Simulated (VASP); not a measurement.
# YRh2 (Fd-3m) in VASP: relaxation of cell and atoms with r2SCAN

Aim: the relaxation of cell and atoms of YRh2 with r2SCAN.

All numbers are computed with VASP 6.6.1; they aren't measurements. Logs are shortened: lines on timing, memory, paths and dates and some standing lists are left out, and cuts for length are marked.

## (1) The cell of the first run

The structure is cubic, space group Fd-3m (No. 227). The conventional cell has a = 7.488 Å, b = 7.488 Å, c = 7.488 Å, α = 90.00°, β = 90.00°, γ = 90.00°. Y (site symmetry -43m) has 12 Rh at 3.10 Å and 4 Y at 3.24 Å within 4.1 Å. Within 3.5 Å of Rh (site symmetry -3m) lie 6 Rh at 2.65 Å and 6 Y at 3.10 Å.

## (2) Relaxation of cell and atoms, r2SCAN

The input, POSCAR:

```
YRh2
1.0
    0.0000000000      3.7440000000      3.7440000000
    3.7440000000      0.0000000000      3.7440000000
    3.7440000000      3.7440000000      0.0000000000
Y Rh
2 4
Direct
    0.5000000000      0.5000000000      0.5000000000
    0.7500000000      0.7500000000      0.7500000000
    0.1250000000      0.1250000000      0.1250000000
    0.6250000000      0.1250000000      0.1250000000
    0.1250000000      0.1250000000      0.6250000000
    0.1250000000      0.6250000000      0.1250000000
```

The input, INCAR.step1:

```
SYSTEM = YRh2
  PREC = Accurate
  ENCUT = 600
  ISMEAR = 0
  SIGMA = 0.1
  LREAL = .FALSE.
  LASPH = .TRUE.
  NELM = 80
  GGA = PE
  ALGO = Normal
  EDIFF = 1E-4
  LWAVE = .TRUE.
  LCHARG = .FALSE.
  KPAR = 2
```

The input, INCAR.step2:

```
SYSTEM = YRh2
  PREC = Accurate
  ENCUT = 600
  EDIFF = 1E-7
  ISMEAR = 0
  SIGMA = 0.1
  LREAL = .FALSE.
  LASPH = .TRUE.
  NELM = 80
  ALGO = Normal
  ISIF = 3
  LWAVE = .FALSE.
  LCHARG = .FALSE.
  METAGGA = R2SCAN
  LMIXTAU = .TRUE.
  IBRION = 2
  NSW = 100
  EDIFFG = -0.005
  ISTART = 1
  KPAR = 2
```

The input, KPOINTS:

```
Automatic mesh
0
G
  8 8 8
  0 0 0
```

Potentials or basis: VASP PAW PBE potentials, release 64 (Y_sv, Rh_pv).

Launch:

```
> cat potpaw_PBE.64/Y_sv/POTCAR potpaw_PBE.64/Rh_pv/POTCAR > POTCAR
> cp INCAR.step1 INCAR
> mpirun -np 2 vasp_std > vasp.out
> cp INCAR.step2 INCAR
> mpirun -np 2 vasp_std > vasp.out
```

OUTCAR:

```text
SYSTEM = YRh2
   PREC = Accurate
   ENCUT = 600
   EDIFF = 1E-7
   ISMEAR = 0
   LREAL = .FALSE.
   LASPH = .TRUE.
   NELM = 80
   ISIF = 3
   METAGGA = R2SCAN
   IBRION = 2
   NSW = 100
   EDIFFG = -0.005
   ISTART = 1

 ion  position               nearest neighbor table
   1  0.500  0.500  0.500-   3 3.10   5 3.10   6 3.10   3 3.10   4 3.10   5 3.10   3 3.10   4 3.10
                             6 3.10   4 3.10   5 3.10   6 3.10   2 3.24   2 3.24   2 3.24   2 3.24
   2  0.750  0.750  0.750-   4 3.10   5 3.10   6 3.10   3 3.10   4 3.10   6 3.10   3 3.10   4 3.10
                             5 3.10   3 3.10   5 3.10   6 3.10   1 3.24   1 3.24   1 3.24   1 3.24
   3  0.125  0.125  0.125-   4 2.65   5 2.65   6 2.65   5 2.65   6 2.65   4 2.65   1 3.10   2 3.10
                             1 3.10   2 3.10   1 3.10   2 3.10
   4  0.625  0.125  0.125-   3 2.65   5 2.65   6 2.65   3 2.65   5 2.65   6 2.65   2 3.10   1 3.10
                             1 3.10   2 3.10   2 3.10   1 3.10
   5  0.125  0.125  0.625-   3 2.65   3 2.65   4 2.65   6 2.65   6 2.65   4 2.65   1 3.10   2 3.10
                             1 3.10   2 3.10   1 3.10   2 3.10
   6  0.125  0.625  0.125-   3 2.65   5 2.65   3 2.65   4 2.65   5 2.65   4 2.65   2 3.10   1 3.10
                             2 3.10   2 3.10   1 3.10   1 3.10

  LATTYP: Found a face centered cubic cell.
 ALAT       =     7.4880000000

  Lattice vectors:

 A1 = (   0.0000000000,   3.7440000000,   3.7440000000)
 A2 = (   3.7440000000,   0.0000000000,   3.7440000000)
 A3 = (   3.7440000000,   3.7440000000,   0.0000000000)

Analysis of symmetry for initial positions (statically):
=====================================================================
 Subroutine PRICEL returns:
 Original cell was already a primitive cell.

 Routine SETGRP: Setting up the symmetry group for a
 face centered cubic supercell.

 Subroutine GETGRP returns: Found 48 space group operations
 (whereof 24 operations were pure point group operations)
 out of a pool of 48 trial point group operations.

The static configuration has the point symmetry T_d .
 The point group associated with its full space group is O_h .

Analysis of symmetry for dynamics (positions and initial velocities):
=====================================================================
 Subroutine PRICEL returns:
 Original cell was already a primitive cell.

 Routine SETGRP: Setting up the symmetry group for a
 face centered cubic supercell.

 Subroutine GETGRP returns: Found 48 space group operations
 (whereof 24 operations were pure point group operations)
 out of a pool of 48 trial point group operations.

The dynamic configuration has the point symmetry T_d .
 The point group associated with its full space group is O_h .

 Subroutine INISYM returns: Found 48 space group operations
 (whereof 24 operations are pure point group operations),
 and found     1 'primitive' translations

----------------------------------------------------------------------------------------

                                     Primitive cell

  volume of cell :     104.9633

  direct lattice vectors                    reciprocal lattice vectors
     0.000000000  3.744000000  3.744000000    -0.133547009  0.133547009  0.133547009
     3.744000000  0.000000000  3.744000000     0.133547009 -0.133547009  0.133547009
     3.744000000  3.744000000  0.000000000     0.133547009  0.133547009 -0.133547009

  length of vectors
     5.294815578  5.294815578  5.294815578     0.231310204  0.231310204  0.231310204

  position of ions in fractional coordinates (direct lattice)
     0.500000000  0.500000000  0.500000000
     0.750000000  0.750000000  0.750000000
     0.125000000  0.125000000  0.125000000
     0.625000000  0.125000000  0.125000000
     0.125000000  0.125000000  0.625000000
     0.125000000  0.625000000  0.125000000

  ion indices of the primitive-cell ions
   primitive index   ion index
                 1           1
                 2           2
                 3           3
                 4           4
                 5           5
                 6           6

----------------------------------------------------------------------------------------

 KPOINTS: Automatic mesh

Automatic generation of k-mesh.
 Grid dimensions read from file:
 generate k-points for:    8    8    8

 Generating k-lattice:

  Cartesian coordinates                     Fractional coordinates (reciprocal lattice)
    -0.016693376  0.016693376  0.016693376     0.125000000  0.000000000  0.000000000
     0.016693376 -0.016693376  0.016693376     0.000000000  0.125000000  0.000000000
     0.016693376  0.016693376 -0.016693376     0.000000000  0.000000000  0.125000000

  Length of vectors
     0.028913776  0.028913776  0.028913776

  Shift w.r.t. Gamma in fractional coordinates (k-lattice)
     0.000000000  0.000000000  0.000000000

 Subroutine IBZKPT returns following result:
 ===========================================

 Found     29 irreducible k-points:

 Following reciprocal coordinates:
            Coordinates               Weight
  0.000000  0.000000  0.000000      1.000000
  0.125000  0.000000  0.000000      8.000000
  0.250000  0.000000  0.000000      8.000000
  0.375000  0.000000  0.000000      8.000000
  0.500000  0.000000  0.000000      4.000000
  0.125000  0.125000  0.000000      6.000000
[... 16 lines left out ...]
  0.500000  0.250000  0.125000     48.000000
 -0.375000  0.250000  0.125000     24.000000
 [... further k-points ...]
   k-points           NKPTS =     29   k-points in BZ     NKDIM =     29   number of bands    NBANDS=     49
   number of dos      NEDOS =    301   number of ions     NIONS =      6
   total plane-waves  NPLWV =  74088
   dimension x,y,z NGX =    42 NGY =   42 NGZ =   42
   dimension x,y,z NGXF=    84 NGYF=   84 NGZF=   84
   ions per type =               2   4
   NGX,Y,Z   is equivalent  to a cutoff of  13.19, 13.19, 13.19 a.u.
   NGXF,Y,Z  is equivalent  to a cutoff of  26.37, 26.37, 26.37 a.u.
 SYSTEM =  YRh2
   PREC   = accura    normal or accurate (medium, high low for compatibility)
   ISTART =      1    job   : 0-new  1-cont  2-samecut
   ICHARG =      0    charge: 1-file 2-atom 10-const
   ISPIN  =      1    spin polarized calculation?
   LNONCOLLINEAR =      F non collinear calculations
   LSORBIT =      F    spin-orbit coupling
   LASPH  =      T    aspherical Exc in radial PAW
   ENCUT  =  600.0 eV  44.10 Ry    6.64 a.u.  10.58 10.58 10.58*2*pi/ulx,y,z
   NELM   =     80;   NELMIN=  2; NELMDL=  0     # of ELM steps
   EDIFF  = 0.1E-06   stopping-criterion for ELM
   LREAL  =      F    real-space projection
   EDIFFG = -.5E-02   stopping-criterion for IOM
   NSW    =    100    number of steps for IOM
   IBRION =      2    ionic relax: 0-MD 1-quasi-New 2-CG
   NFREE  =      1    steps in history (QN), initial steepest desc. (CG)
   ISIF   =      3    stress and relaxation
   ISYM   =      2    0-nonsym 1-usesym 2-fastsym
   POTIM  = 0.5000    time-step for ionic-motion
   TEBEG  =    0.0;   TEEND  =   0.0 temperature during run
   PSTRESS=    0.0 pullay stress
   NELECT =      82.0000    total number of electrons
   NUPDOWN=      -1.0000    fix difference up-down
   EMIN   =  10.00;   EMAX   =-10.00  energy-range for DOS
   EFERMI =   0.00;   METHOD = LEGACY
   ISMEAR =     0;   SIGMA  =   0.10  broadening in eV -4-tet -1-fermi 0-gaus
   EFERMI_NEDOS =   21; number of points for ismear=-14 and -15
   IALGO  =     38    algorithm
   IMIX   =      4    mixing-type and parameters
     AMIX     =   0.40;   BMIX     =  1.00
     AMIX_MAG =   1.60;   BMIX_MAG =  1.00
  volume/ion in A,a.u.               =      17.49       118.05
  Fermi-wavevector in a.u.,A,eV,Ry     =   1.507765  2.849262 30.930870  2.273355
  Thomas-Fermi vector in A             =   2.618308
   LORBIT       =      0    0 simple, 1 ext, 2 COOP (PROOUT), +10 PAW based schemes
   METAGGA = R2SCAN    functional components
   LHFCALC =     F    Hartree Fock is set to
   AEXX    =    0.0000 exact exchange contribution
   IVDW    =     0    specifies the selected vdW correction
   LEPSILON=     F    determine dielectric tensor
   LRPA    =     F    only Hartree local field effects (RPA)
 conjugate gradient relaxation of ions
 non-spin polarized calculation
 Gauss-broadening in eV      SIGMA  =   0.10
  energy-cutoff  :      600.00
  volume of cell :      104.96
 maximum number of plane-waves:      3531
   NGX = 21   NGY = 21   NGZ = 21

--------------------------------------- Ionic step        1  -------------------------------------------

 number of electron      81.9999995 magnetization

 Free energy of the ion-electron system (eV)
  ---------------------------------------------------
  ext. energy  EPLUGINS =         0.00000000
  ---------------------------------------------------
  free energy    TOTEN  =      -141.85576935 eV

  energy without entropy =     -141.84598897  energy(sigma->0) =     -141.85087916

------------------------ aborting loop because EDIFF is reached ----------------------------------------

  FORCE on cell =-STRESS in cart. coord.  units (eV):
  Direction    XX          YY          ZZ          XY          YZ          ZX
  --------------------------------------------------------------------------------------
  -------------------------------------------------------------------------------------
  Total        0.5718282      0.5718282      0.5718282      0.0000000      0.0000000      0.0000000
  in kB        8.7284803      8.7284803      8.7284803      0.0000000      0.0000000      0.0000000
  external PRESSURE =       8.7284803 kB  Pullay stress =       0.0000000 kB
[... 105 lines left out ...]
  energy  without entropy=     -141.8481842874  energy(sigma->0) =     -141.85315923

--------------------------------------- Ionic step        4  -------------------------------------------

 number of electron      81.9999989 magnetization

 Free energy of the ion-electron system (eV)
  ---------------------------------------------------
  ext. energy  EPLUGINS =         0.00000000
  ---------------------------------------------------
  free energy    TOTEN  =      -141.85814069 eV

  energy without entropy =     -141.84819946  energy(sigma->0) =     -141.85317007

 E-fermi :   8.1221     XC(G=0): -13.2792

 val. band max:        8.0912236720   @ k =   0.2500   0.2500   0.0000
 cond. band min:       8.1486759530   @ k =   0.1250   0.1250   0.0000
 fundamental gap:      0.0574522810
 Fermi energy:         8.1221158369

 k-point     1 :       0.0000    0.0000    0.0000
  band No.  band energies     occupation
      1     -40.0111      2.00000
      2     -39.6001      2.00000
      3     -39.6001      2.00000
      4     -39.6001      2.00000
      5     -39.4605      2.00000
      6     -39.4605      2.00000
[... 1237 lines left out ...]
     48      10.7968      0.00000
     49      11.3976      0.00000

 [... further k-points ...]
[... 5 lines left out ...]
  --------------------------------------------------------------------------------------
  -------------------------------------------------------------------------------------
  Total        0.0085001      0.0085001      0.0085001      0.0000000     -0.0000000      0.0000000
  in kB        0.1288997      0.1288997      0.1288997      0.0000000     -0.0000000      0.0000000
  external PRESSURE =       0.1288997 kB  Pullay stress =       0.0000000 kB
[... 21 lines left out ...]
  FREE ENERGIE OF THE ION-ELECTRON SYSTEM (eV)
  ---------------------------------------------------
  free  energy   TOTEN  =      -141.8581406863 eV

  energy  without entropy=     -141.8481994553  energy(sigma->0) =     -141.85317007

 reached required accuracy - stopping structural energy minimisation
```

Wall time 22 min (2 MPI ranks of Intel Xeon Platinum 8488C (Sapphire Rapids), shared host); peak memory 0.4 GiB.

What came out:

- Free energy: -141.8581 eV
- Relaxed volume: 17.61 Å³/atom
- Relaxed cell: a = 5.306 Å, b = 5.306 Å, c = 5.306 Å, α = 60.00°, β = 60.00°, γ = 60.00°
- Space group after relaxing (to 0.1 Å): Fd-3m (No. 227)
- Energy gained by relaxing: 0.4 meV/atom
- Ionic steps: 4
- Pressure after relaxing: 0.0 GPa
- Band gap on the k mesh: zero (bands 41 and 42 overlap by 1.10 eV)

The path:
```csv
step,energy change (eV),largest force (eV/Å),pressure (GPa),volume (Å³)
1,0.0000,0.0000,0.87,104.96
2,0.0005,0.0000,-1.17,106.42
3,-0.0024,0.0000,-0.05,105.69
4,-0.0024,0.0000,0.01,105.65
```

Final structure:
```cif
data_structure
_symmetry_space_group_name_H-M 'P 1'
_symmetry_Int_Tables_number 1
_cell_length_a 5.3064
_cell_length_b 5.3064
_cell_length_c 5.3064
_cell_angle_alpha 60.000
_cell_angle_beta 60.000
_cell_angle_gamma 60.000
_cell_volume 105.65
loop_
_atom_site_label
_atom_site_type_symbol
_atom_site_fract_x
_atom_site_fract_y
_atom_site_fract_z
_atom_site_occupancy
Y1 Y 0.50000 0.50000 0.50000 1
Y2 Y 0.75000 0.75000 0.75000 1
Rh1 Rh 0.12500 0.12500 0.12500 1
Rh2 Rh 0.62500 0.12500 0.12500 1
Rh3 Rh 0.12500 0.12500 0.62500 1
Rh4 Rh 0.12500 0.62500 0.12500 1
```

Caveat: the PAW data sets were made with another functional, which shifts forces and pressure a little. Zero-point motion and thermal expansion aren't in these numbers.

The gap in the log of VASP goes by the Fermi energy; the results here count the filled bands.